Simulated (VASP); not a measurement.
# LaEuAl4 (F-43m) in VASP: single point with PBEsol+U

Aim: the single point of LaEuAl4 with PBEsol+U.

Everything below comes from runs of VASP 6.6.1. Logs are shortened: lines on timing, memory, paths and dates and some standing lists are left out, and cuts for length are marked.

### Step 1. The cell of the first run

It takes space group F-43m (No. 216, cubic). The conventional cell has a = 8.085 Å, b = 8.085 Å, c = 8.085 Å, α = 90.00°, β = 90.00°, γ = 90.00°. La (site symmetry -43m) has 12 Al at 3.35 Å and 4 Eu at 3.50 Å within 4.4 Å. Eu (site symmetry -43m) has 12 Al at 3.35 Å and 4 La at 3.50 Å within 4.4 Å. Within 3.8 Å of Al (site symmetry 3m) lie 6 Al at 2.86 Å and 3 Eu at 3.35 Å and 3 La at 3.35 Å.

### Step 2. Single point, PBEsol+U, collinear spin, ferromagnetic start

The input, INCAR:

```
PREC = Accurate ; ENCUT = 520
EDIFF = 1E-6 ; ISMEAR = -1
SIGMA = 0.15 ; LREAL = False
LASPH = True ; NELM = 150
ALGO = Normal ; ISIF = 2
LWAVE = False ; LCHARG = True
ISPIN = 2 ; MAGMOM = 0 7 0 0 0 0
LORBIT = 11 ; LMAXMIX = 6
LDAU = True ; LDAUTYPE = 2
LDAUL = -1 3 -1 ; LDAUU = 0 7.8 0
LDAUJ = 0 0 0 ; LDAUPRINT = 1
GGA = PS ; LELF = True
LVHAR = True ; NBANDS = 33
```

The input, KPOINTS:

```
Automatic mesh
0
Gamma
  10 10 10
```

The input, POSCAR:

```
LaEuAl4
1.0
    0.0000000000      4.0424039517      4.0424039517
    4.0424039517      0.0000000000      4.0424039517
    4.0424039517      4.0424039517      0.0000000000
La Eu Al
1 1 4
Direct
    0.7500000000      0.7500000000      0.7500000000
    0.5000000000      0.5000000000      0.5000000000
    0.1250169000      0.1250169000      0.1250169000
    0.6249493100      0.1250169000      0.1250169000
    0.1250169000      0.1250169000      0.6249493100
    0.1250169000      0.6249493100      0.1250169000
```

Potentials or basis: VASP PAW PBE potentials, release 64 (La, Eu, Al).

Started as:

```sh
$ cat potpaw_PBE.64/La/POTCAR potpaw_PBE.64/Eu/POTCAR potpaw_PBE.64/Al/POTCAR > POTCAR
$ mpirun -np 1 vasp_std > vasp.out
```

OUTCAR:

```text
PREC = Accurate
   ENCUT = 520
   EDIFF = 1E-6
   ISMEAR = -1
   LREAL = False
   LASPH = True
   NELM = 150
   ISIF = 2
   ISPIN = 2
   LORBIT = 11
   GGA = PS

 ion  position               nearest neighbor table
   1  0.750  0.750  0.750-   4 3.35   6 3.35   4 3.35   5 3.35   5 3.35   6 3.35   3 3.35   3 3.35
                             3 3.35   4 3.35   5 3.35   6 3.35   2 3.50   2 3.50   2 3.50   2 3.50
   2  0.500  0.500  0.500-   4 3.35   5 3.35   6 3.35   3 3.35   3 3.35   3 3.35   6 3.35   5 3.35
                             5 3.35   4 3.35   4 3.35   6 3.35   1 3.50   1 3.50   1 3.50   1 3.50
   3  0.125  0.125  0.125-   4 2.86   5 2.86   6 2.86   5 2.86   6 2.86   4 2.86   2 3.35   2 3.35
                             2 3.35   1 3.35   1 3.35   1 3.35
   4  0.625  0.125  0.125-   3 2.86   5 2.86   6 2.86   3 2.86   5 2.86   6 2.86   2 3.35   2 3.35
                             2 3.35   1 3.35   1 3.35   1 3.35
   5  0.125  0.125  0.625-   3 2.86   4 2.86   6 2.86   3 2.86   6 2.86   4 2.86   2 3.35   2 3.35
                             2 3.35   1 3.35   1 3.35   1 3.35
   6  0.125  0.625  0.125-   3 2.86   4 2.86   5 2.86   5 2.86   3 2.86   4 2.86   2 3.35   2 3.35
                             2 3.35   1 3.35   1 3.35   1 3.35

  LATTYP: Found a face centered cubic cell.
 ALAT       =     8.0848079034

  Lattice vectors:

 A1 = (   0.0000000000,   4.0424039517,   4.0424039517)
 A2 = (   4.0424039517,   0.0000000000,   4.0424039517)
 A3 = (   4.0424039517,   4.0424039517,   0.0000000000)

Analysis of symmetry for initial positions (statically):
=====================================================================
 Subroutine PRICEL returns:
 Original cell was already a primitive cell.

 Routine SETGRP: Setting up the symmetry group for a
 face centered cubic supercell.

 Subroutine GETGRP returns: Found 24 space group operations
 (whereof 24 operations were pure point group operations)
 out of a pool of 48 trial point group operations.

The static configuration has the point symmetry T_d .

Analysis of symmetry for dynamics (positions and initial velocities):
=====================================================================
 Subroutine PRICEL returns:
 Original cell was already a primitive cell.

 Routine SETGRP: Setting up the symmetry group for a
 face centered cubic supercell.

 Subroutine GETGRP returns: Found 24 space group operations
 (whereof 24 operations were pure point group operations)
 out of a pool of 48 trial point group operations.

The dynamic configuration has the point symmetry T_d .

Analysis of structural, dynamic, and magnetic symmetry:
=====================================================================
 Subroutine PRICEL returns:
 Original cell was already a primitive cell.

 Routine SETGRP: Setting up the symmetry group for a
 face centered cubic supercell.

 Subroutine GETGRP returns: Found 24 space group operations
 (whereof 24 operations were pure point group operations)
 out of a pool of 48 trial point group operations.

The overall configuration has the point symmetry T_d .

[... 161 lines left out ...]

spin component  2

  0.0010  0.0000 -0.0000  0.0000 -0.0000 -0.0000  0.0000
  0.0000  0.0005 -0.0000  0.0000 -0.0000 -0.0000  0.0000
 -0.0000 -0.0000  0.0010  0.0000  0.0000  0.0000 -0.0000
  0.0000  0.0000  0.0000  0.0009  0.0000 -0.0000  0.0000
 -0.0000 -0.0000  0.0000  0.0000  0.0010  0.0000  0.0000
 -0.0000 -0.0000  0.0000 -0.0000  0.0000  0.0010 -0.0000
  0.0000  0.0000 -0.0000  0.0000  0.0000 -0.0000  0.0010

 occupancies and eigenvectors

  o =  0.0005  v =  0.0000  0.0000  0.0000  0.0000  0.0000  0.0000  0.0000  0.0000 -1.0000 -0.0000  0.0000 -0.0000 -0.0000  0.0000      0.0000  0.0000  0.0000  0.0000  0.0000  0.0000  0.0000  0.0000  0.0000  0.0000  0.0000  0.0000  0.0000  0.0000
  o =  0.0009  v =  0.0000  0.0000  0.0000  0.0000  0.0000  0.0000  0.0000 -0.0002  0.0000 -0.0001  0.0010 -0.6124  0.0000  0.7906      0.0000  0.0000  0.0000  0.0000  0.0000  0.0000  0.0000  0.0000  0.0000  0.0000  0.0000  0.0000  0.0000  0.0000
  o =  0.0009  v =  0.0000  0.0000  0.0000  0.0000  0.0000  0.0000  0.0000  0.0006  0.0000  0.0005 -1.0000 -0.0006 -0.0000  0.0008      0.0000  0.0000  0.0000  0.0000  0.0000  0.0000  0.0000  0.0000  0.0000  0.0000  0.0000  0.0000  0.0000  0.0000
  o =  0.0009  v =  0.0000  0.0000  0.0000  0.0000  0.0000  0.0000  0.0000  0.7906 -0.0000  0.6124  0.0007 -0.0001 -0.0000  0.0002      0.0000  0.0000  0.0000  0.0000  0.0000  0.0000  0.0000  0.0000  0.0000  0.0000  0.0000  0.0000  0.0000  0.0000
  o =  0.0010  v =  0.0000  0.0000  0.0000  0.0000  0.0000  0.0000  0.0000 -0.0003  0.0000  0.0004  0.0000  0.0003 -1.0000  0.0002      0.0000  0.0000  0.0000  0.0000  0.0000  0.0000  0.0000  0.0000  0.0000  0.0000  0.0000  0.0000  0.0000  0.0000
  o =  0.0010  v =  0.0000  0.0000  0.0000  0.0000  0.0000  0.0000  0.0000 -0.0001  0.0000  0.0001  0.0000  0.7906  0.0003  0.6124      0.0000  0.0000  0.0000  0.0000  0.0000  0.0000  0.0000  0.0000  0.0000  0.0000  0.0000  0.0000  0.0000  0.0000
  o =  0.0010  v =  0.0000  0.0000  0.0000  0.0000  0.0000  0.0000  0.0000 -0.6124 -0.0000  0.7906  0.0000 -0.0001  0.0005 -0.0001      0.0000  0.0000  0.0000  0.0000  0.0000  0.0000  0.0000  0.0000  0.0000  0.0000  0.0000  0.0000  0.0000  0.0000
  o =  0.9683  v =  0.6124 -0.0000 -0.7906 -0.0000  0.0002 -0.0001  0.0002  0.0000  0.0000  0.0000  0.0000  0.0000  0.0000  0.0000      0.0000  0.0000  0.0000  0.0000  0.0000  0.0000  0.0000  0.0000  0.0000  0.0000  0.0000  0.0000  0.0000  0.0000
  o =  0.9683  v =  0.0000  0.0000 -0.0000 -0.0000 -0.4316 -0.8378 -0.3343  0.0000  0.0000  0.0000  0.0000  0.0000  0.0000  0.0000      0.0000  0.0000  0.0000  0.0000  0.0000  0.0000  0.0000  0.0000  0.0000  0.0000  0.0000  0.0000  0.0000  0.0000
  o =  0.9683  v =  0.0002  0.0000 -0.0002  0.0000 -0.6624  0.5459 -0.5131  0.0000  0.0000  0.0000  0.0000  0.0000  0.0000  0.0000      0.0000  0.0000  0.0000  0.0000  0.0000  0.0000  0.0000  0.0000  0.0000  0.0000  0.0000  0.0000  0.0000  0.0000
  o =  0.9704  v = -0.0000 -1.0000 -0.0000  0.0000 -0.0000  0.0000 -0.0000  0.0000  0.0000  0.0000  0.0000  0.0000  0.0000  0.0000      0.0000  0.0000  0.0000  0.0000  0.0000  0.0000  0.0000  0.0000  0.0000  0.0000  0.0000  0.0000  0.0000  0.0000
  o =  0.9712  v =  0.7906 -0.0000  0.6124  0.0000 -0.0000  0.0000  0.0001  0.0000  0.0000  0.0000  0.0000  0.0000  0.0000  0.0000      0.0000  0.0000  0.0000  0.0000  0.0000  0.0000  0.0000  0.0000  0.0000  0.0000  0.0000  0.0000  0.0000  0.0000
  o =  0.9712  v =  0.0000  0.0000  0.0000  0.4902  0.5338 -0.0000 -0.6891  0.0000  0.0000  0.0000  0.0000  0.0000  0.0000  0.0000      0.0000  0.0000  0.0000  0.0000  0.0000  0.0000  0.0000  0.0000  0.0000  0.0000  0.0000  0.0000  0.0000  0.0000
  o =  0.9712  v = -0.0000  0.0000 -0.0000  0.8716 -0.3002 -0.0000  0.3875  0.0000  0.0000  0.0000  0.0000  0.0000  0.0000  0.0000      0.0000  0.0000  0.0000  0.0000  0.0000  0.0000  0.0000  0.0000  0.0000  0.0000  0.0000  0.0000  0.0000  0.0000

 number of electron      40.0000001 magnetization       7.2288385

 Free energy of the ion-electron system (eV)
  ---------------------------------------------------
  ext. energy  EPLUGINS =         0.00000000
  ---------------------------------------------------
  free energy    TOTEN  =       -35.16777292 eV

  energy without entropy =      -34.92590166  energy(sigma->0) =      -35.04683729

 E-fermi :   6.6138     XC(G=0): -10.1873

 val. band max:        6.6108503869   @ k =   0.4000   0.1000   0.0000
 cond. band min:       6.6375358821   @ k =  -0.2000   0.3000   0.1000
 fundamental gap:      0.0266854952
 Fermi energy:         6.6137895594

 spin component 1

 k-point     1 :       0.0000    0.0000    0.0000
  band No.  band energies     occupation
      1     -33.2706      1.00000
      2     -25.8295      1.00000
      3     -12.3387      1.00000
      4     -12.3387      1.00000
      5     -12.3387      1.00000
      6      -9.6431      1.00000
[... 1673 lines left out ...]
     31      10.8823      0.00000
     32      11.0385      0.00000

 [... further k-points ...]

 [bands above 32 left out]

------------------------ aborting loop because EDIFF is reached ----------------------------------------

  FORCE on cell =-STRESS in cart. coord.  units (eV):
  Direction    XX          YY          ZZ          XY          YZ          ZX
  --------------------------------------------------------------------------------------
  -------------------------------------------------------------------------------------
  Total       -0.5002633     -0.5002633     -0.5002633      0.0000000      0.0000000      0.0000000
  in kB       -6.0668056     -6.0668056     -6.0668056      0.0000000      0.0000000      0.0000000
  external PRESSURE =      -6.0668056 kB  Pullay stress =       0.0000000 kB

 VOLUME and BASIS-vectors are now :
 -----------------------------------------------------------------------------
  energy-cutoff  :      520.00
  volume of cell :      132.11
      direct lattice vectors                 reciprocal lattice vectors
     0.000000000  4.042403952  4.042403952    -0.123688777  0.123688777  0.123688777
     4.042403952  0.000000000  4.042403952     0.123688777 -0.123688777  0.123688777
     4.042403952  4.042403952  0.000000000     0.123688777  0.123688777 -0.123688777

 POSITION                                       TOTAL-FORCE (eV/Angst)
 -----------------------------------------------------------------------------------
      6.06361      6.06361      6.06361        -0.000000     -0.000000     -0.000000
      4.04240      4.04240      4.04240        -0.000000     -0.000000     -0.000000
      1.01074      1.01074      1.01074        -0.021966     -0.021966     -0.021966
      1.01074      3.03167      3.03167        -0.021966      0.021966      0.021966
      3.03167      3.03167      1.01074         0.021966      0.021966     -0.021966
      3.03167      1.01074      3.03167         0.021966     -0.021966      0.021966
 -----------------------------------------------------------------------------------
    total drift:                                0.000004      0.000004      0.000004

  FREE ENERGIE OF THE ION-ELECTRON SYSTEM (eV)
  ---------------------------------------------------
  free  energy   TOTEN  =       -35.1677729173 eV

  energy  without entropy=      -34.9259016588  energy(sigma->0) =      -35.04683729

 total charge

# of ion       s       p       d       f       tot
--------------------------------------------------
    1        2.050   5.588   0.873   0.118   8.628
    2        2.046   5.723   0.396   6.787  14.952
    3        0.427   0.358   0.000   0.000   0.785
    4        0.427   0.358   0.000   0.000   0.785
    5        0.427   0.358   0.000   0.000   0.785
    6        0.427   0.358   0.000   0.000   0.785
--------------------------------------------------
tot          5.805  12.741   1.268   6.905  26.720

 magnetization (x)

# of ion       s       p       d       f       tot
--------------------------------------------------
    1        0.003   0.002   0.010   0.007   0.022
    2       -0.006  -0.093   0.096   6.775   6.772
    3       -0.004   0.000   0.000   0.000  -0.003
    4       -0.004   0.000   0.000   0.000  -0.003
    5       -0.004   0.000   0.000   0.000  -0.003
    6       -0.004   0.000   0.000   0.000  -0.003
--------------------------------------------------
tot         -0.018  -0.089   0.106   6.782   6.781
```

It took 11 min on 1 thread of Intel Xeon Platinum 8488C (Sapphire Rapids), shared host; peak memory 0.66 GiB.

What came out:

```yaml
Free_energy: -35.1678 eV
Pressure: -0.6 GPa
Largest_force: 0.038 eV/Å
Net_moment: 7.23 μB per cell
Site_moments: La +0.02; Eu +6.77; Al -0.00 μB
Valence_electrons_inside_the_program's_atomic_spheres: La 8.63; Eu 14.95; Al 0.79
```

Forces on the atoms (eV/Å):
```
La   0.000  0.000  0.000
Eu   0.000  0.000  0.000
Al  -0.022 -0.022 -0.022
Al  -0.022  0.022  0.022
Al   0.022  0.022 -0.022
Al   0.022 -0.022  0.022
```

Levels at points of the mesh, in eV from the Fermi level:
Spin up:
| k point | band 21 | band 22 | band 23 | band 24 | band 25 | band 26 |
| --- | --- | --- | --- | --- | --- | --- |
| (0.00, 0.00, 0.00) | -1.79 | -1.79 | -1.69 | -1.69 | -1.69 | 1.15 |
| (0.50, 0.00, 0.00) | -1.32 | -1.32 | 0.10 | 0.19 | 0.19 | 1.63 |
| (0.50, 0.50, 0.00) | -1.76 | -0.05 | -0.04 | 0.73 | 0.73 | 0.76 |
Spin down:
```
           k point  band 13  band 14  band 15  band 16  band 17  band 18  band 19  band 20
(0.00, 0.00, 0.00)    -2.72    -1.94    -1.94    -1.81    -1.81    -1.81     1.38     2.28
(0.50, 0.00, 0.00)    -2.80    -1.33    -1.33     0.40     0.42     0.42     1.66     1.66
(0.50, 0.50, 0.00)    -2.69    -2.43    -0.23     0.25     0.76     0.76     0.79     1.03
```

Eigenvalues of the final occupation matrices:
| site | spin | trace | eigenvalues |
| --- | --- | --- | --- |
| site 2 f | 1 | 6.79 | 0.97 0.97 0.97 0.97 0.97 0.97 0.97 |
| site 2 f | 2 | 0.01 | 0.00 0.00 0.00 0.00 0.00 0.00 0.00 |

Caveat: the PAW data sets were made with another functional, which shifts forces and pressure a little; spin-orbit coupling is left out, which moves the levels of the heavy elements. The state reached can hang on the start; a lower one may exist.
